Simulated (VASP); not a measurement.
# MgBr2 in VASP: single point with PBEsol+D3(BJ)

Aim: the single point of MgBr2 with PBEsol+D3(BJ).

All numbers are computed with VASP 6.6.1; they aren't measurements. Logs are shortened: lines on timing, memory, paths and dates and some standing lists are left out, and cuts for length are marked.

### Step 1. The cell of the first run

The cell holds a slab with vacuum, 9 atoms: a = 3.810 Å, b = 3.810 Å, c = 30.650 Å, α = 90.00°, β = 90.00°, γ = 120.00°.

### Step 2. Single point, PBEsol+D3(BJ)

Contents of INCAR:

```
PREC     = Accurate       # precision mode
ENCUT    = 520            # plane-wave cutoff, eV
EDIFF    = 1E-6           # SCF threshold, eV
ISMEAR   = -1             # smearing method
SIGMA    = 0.02           # smearing width, eV
LREAL    = False          # projectors in reciprocal space
LASPH    = True           # aspherical terms in the spheres
NELM     = 80             # most SCF steps
ALGO     = Normal         # electronic algorithm
ISIF     = 2              # what is computed and relaxed
LWAVE    = False          # write WAVECAR
LCHARG   = False          # write CHGCAR
GGA      = PS             # functional
IVDW     = 12             # dispersion correction
NBANDS   = 34             # bands
```

Contents of KPOINTS:

```
regular mesh
0
Gamma
  6 6 1
```

Contents of POSCAR:

```
MgBr2
1.0
    3.8099999998      0.0000000000      0.0000000000
   -1.9049999999      3.2995567882      0.0000000000
    0.0000000000      0.0000000000     30.6500000000
Br Mg
6 3
Direct
    0.3333333333      0.6666666667      0.7461801105
    0.6666666667      0.3333333333      0.6486887163
    0.3333333333      0.6666666667      0.5487080515
    0.6666666667      0.3333333333      0.4512919485
    0.3333333333      0.6666666667      0.3513112837
    0.6666666667      0.3333333333      0.2538198895
    0.0000000000      0.0000000000      0.6973753103
    0.0000000000      0.0000000000      0.5000000000
    0.0000000000      0.0000000000      0.3026246897
```

Potentials or basis: VASP PAW PBE potentials, release 64 (Br, Mg).

Launch:

```bash
$ cat potpaw_PBE.64/Br/POTCAR potpaw_PBE.64/Mg/POTCAR > POTCAR
$ mpirun -np 1 vasp_std > vasp.out
```

OUTCAR:

```text
PREC = Accurate
   ENCUT = 520
   EDIFF = 1E-6
   ISMEAR = -1
   LREAL = False
   LASPH = True
   NELM = 80
   ISIF = 2
   GGA = PS
   IVDW = 12
 IVDW          = 12

 ion  position               nearest neighbor table
   1  0.333  0.667  0.746-   7 2.66   7 2.66   7 2.66
   2  0.667  0.333  0.649-   7 2.66   7 2.66   7 2.66
   3  0.333  0.667  0.549-   8 2.66   8 2.66   8 2.66
   4  0.667  0.333  0.451-   8 2.66   8 2.66   8 2.66
   5  0.333  0.667  0.351-   9 2.66   9 2.66   9 2.66
   6  0.667  0.333  0.254-   9 2.66   9 2.66   9 2.66
   7  0.000  0.000  0.697-   2 2.66   2 2.66   2 2.66   1 2.66   1 2.66   1 2.66
   8  0.000  0.000  0.500-   3 2.66   4 2.66   3 2.66   4 2.66   4 2.66   3 2.66
   9  0.000  0.000  0.303-   5 2.66   5 2.66   5 2.66   6 2.66   6 2.66   6 2.66

  LATTYP: Found a hexagonal cell.
 ALAT       =     3.8099999998
 C/A-ratio  =     8.0446194230

  Lattice vectors:

 A1 = (   3.8099999998,   0.0000000000,   0.0000000000)
 A2 = (  -1.9049999999,   3.2995567882,   0.0000000000)
 A3 = (   0.0000000000,   0.0000000000,  30.6500000000)

Analysis of symmetry for initial positions (statically):
=====================================================================
 Subroutine PRICEL returns:
 Original cell was already a primitive cell.

 Routine SETGRP: Setting up the symmetry group for a
 hexagonal supercell.

 Subroutine GETGRP returns: Found 12 space group operations
 (whereof 12 operations were pure point group operations)
 out of a pool of 24 trial point group operations.

The static configuration has the point symmetry D_3d.

Analysis of symmetry for dynamics (positions and initial velocities):
=====================================================================
 Subroutine PRICEL returns:
 Original cell was already a primitive cell.

 Routine SETGRP: Setting up the symmetry group for a
 hexagonal supercell.

 Subroutine GETGRP returns: Found 12 space group operations
 (whereof 12 operations were pure point group operations)
 out of a pool of 24 trial point group operations.

The dynamic configuration has the point symmetry D_3d.

 Subroutine INISYM returns: Found 12 space group operations
 (whereof 12 operations are pure point group operations),
 and found     1 'primitive' translations

[... 94 lines left out ...]
   IBRION =     -1    ionic relax: 0-MD 1-quasi-New 2-CG
   NFREE  =      0    steps in history (QN), initial steepest desc. (CG)
   ISIF   =      2    stress and relaxation
   ISYM   =      2    0-nonsym 1-usesym 2-fastsym
   POTIM  = 0.5000    time-step for ionic-motion
   TEBEG  =    0.0;   TEEND  =   0.0 temperature during run
   PSTRESS=    0.0 pullay stress
   NELECT =      48.0000    total number of electrons
   NUPDOWN=      -1.0000    fix difference up-down
   EMIN   =  10.00;   EMAX   =-10.00  energy-range for DOS
   EFERMI =   0.00;   METHOD = LEGACY
   ISMEAR =    -1;   SIGMA  =   0.02  broadening in eV -4-tet -1-fermi 0-gaus
   EFERMI_NEDOS =   21; number of points for ismear=-14 and -15
   IALGO  =     38    algorithm
   IMIX   =      4    mixing-type and parameters
     AMIX     =   0.40;   BMIX     =  1.00
     AMIX_MAG =   1.60;   BMIX_MAG =  1.00
  volume/ion in A,a.u.               =      42.81       288.91
  Fermi-wavevector in a.u.,A,eV,Ry     =   0.817620  1.545078  9.095530  0.668503
  Thomas-Fermi vector in A             =   1.928101
   LORBIT       =      0    0 simple, 1 ext, 2 COOP (PROOUT), +10 PAW based schemes
   GGA     = PS    functional components
   LHFCALC =     F    Hartree Fock is set to
   AEXX    =    0.0000 exact exchange contribution
   IVDW    =    12    specifies the selected vdW correction
   LEPSILON=     F    determine dielectric tensor
   LRPA    =     F    only Hartree local field effects (RPA)
 non-spin polarized calculation
  energy-cutoff  :      520.00
  volume of cell :      385.31
 maximum number of plane-waves:     10419
   NGX = 15   NGY = 15   NGZ =113

 number of electron      48.0000005 magnetization

 Free energy of the ion-electron system (eV)
  ---------------------------------------------------
  ext. energy  EPLUGINS =         0.00000000
  ---------------------------------------------------
  free energy    TOTEN  =       -29.79789513 eV

  energy without entropy =      -29.79789513  energy(sigma->0) =      -29.79789513

 E-fermi :  -2.2030     XC(G=0):  -5.5078

 val. band max:       -2.6812954654   @ k =   0.0000   0.0000   0.0000
 cond. band min:       1.8044430764   @ k =   0.0000   0.0000   0.0000
 fundamental gap:      4.4857385418
 Fermi energy:        -2.2029715372

 k-point     1 :       0.0000    0.0000    0.0000
  band No.  band energies     occupation
      1     -16.5797      2.00000
      2     -16.5017      2.00000
      3     -16.4275      2.00000
      4     -16.0288      2.00000
      5     -15.9287      2.00000
      6     -15.8563      2.00000
[... 248 lines left out ...]
     33       5.8788      0.00000
     34       6.2990      0.00000

------------------------ aborting loop because EDIFF is reached ----------------------------------------

 Edisp (eV)   -1.84387

 E8    (eV) :    -1.1762

  FORCE on cell =-STRESS in cart. coord.  units (eV):
  Direction    XX          YY          ZZ          XY          YZ          ZX
  --------------------------------------------------------------------------------------
  -------------------------------------------------------------------------------------
  Total      -1.23817    -1.23817    -0.14114     0.00000     0.00000     0.00000
  in kB      -5.14851    -5.14851    -0.58688     0.00000     0.00000     0.00000
  external pressure =       -3.63 kB  Pullay stress =        0.00 kB

 VOLUME and BASIS-vectors are now :
 -----------------------------------------------------------------------------
  energy-cutoff  :      520.00
  volume of cell :      385.31
      direct lattice vectors                 reciprocal lattice vectors
     3.810000000  0.000000000  0.000000000     0.262467192  0.151535504  0.000000000
    -1.905000000  3.299556788  0.000000000     0.000000000  0.303071007  0.000000000
     0.000000000  0.000000000 30.650000000     0.000000000  0.000000000  0.032626427

 POSITION                                       TOTAL-FORCE (eV/Angst)
 -----------------------------------------------------------------------------------
     -0.00000      2.19970     22.87042         0.000000     -0.000000      0.006744
      1.90500      1.09985     19.88231         0.000000      0.000000     -0.000948
     -0.00000      2.19970     16.81790        -0.000000      0.000000     -0.018500
      1.90500      1.09985     13.83210         0.000000     -0.000000      0.018500
     -0.00000      2.19970     10.76769        -0.000000     -0.000000      0.000948
      1.90500      1.09985      7.77958         0.000000      0.000000     -0.006744
      0.00000      0.00000     21.37455        -0.000000     -0.000000     -0.012460
      0.00000      0.00000     15.32500         0.000000     -0.000000     -0.000000
      0.00000      0.00000      9.27545         0.000000     -0.000000      0.012460
 -----------------------------------------------------------------------------------
    total drift:                                0.000000     -0.000000      0.000000

  FREE ENERGIE OF THE ION-ELECTRON SYSTEM (eV)
  ---------------------------------------------------
  free  energy   TOTEN  =       -31.6417612083 eV

  energy  without entropy=      -31.6417612083  energy(sigma->0) =      -31.64176121
```

Run time: 2.4 min. Hardware: 1 thread of AMD EPYC 9R14 (Zen 4), shared host; peak memory 0.42 GiB.

What came out:

```
Free energy                : -31.6418 eV
Largest force              : 0.018 eV/Å
Band gap on the k mesh     : 4.49 eV
Dispersion energy per atom : -0.205 eV
```

Forces in eV/Å, atoms in the order of the input:
```
Br   0.000  0.000  0.007
Br   0.000  0.000 -0.001
Br   0.000  0.000 -0.018
Br   0.000  0.000  0.018
Br   0.000  0.000  0.001
Br   0.000  0.000 -0.007
Mg   0.000  0.000 -0.012
Mg   0.000  0.000  0.000
Mg   0.000  0.000  0.012
```

Levels at points of the mesh, in eV from the valence-band top:
```csv
k point,band 21,band 22,band 23,band 24,band 25,band 26,band 27,band 28
"(0.00, 0.00, 0.00)",-0.11,-0.08,-0.08,0.00,4.49,4.88,5.39,5.85
"(0.50, 0.00, 0.00)",-0.66,-0.66,-0.55,-0.46,5.29,5.31,5.38,6.36
```

Caveat: there is no dipole correction, which matters where the two faces differ; the PAW data sets were made with another functional, which shifts forces and pressure a little.
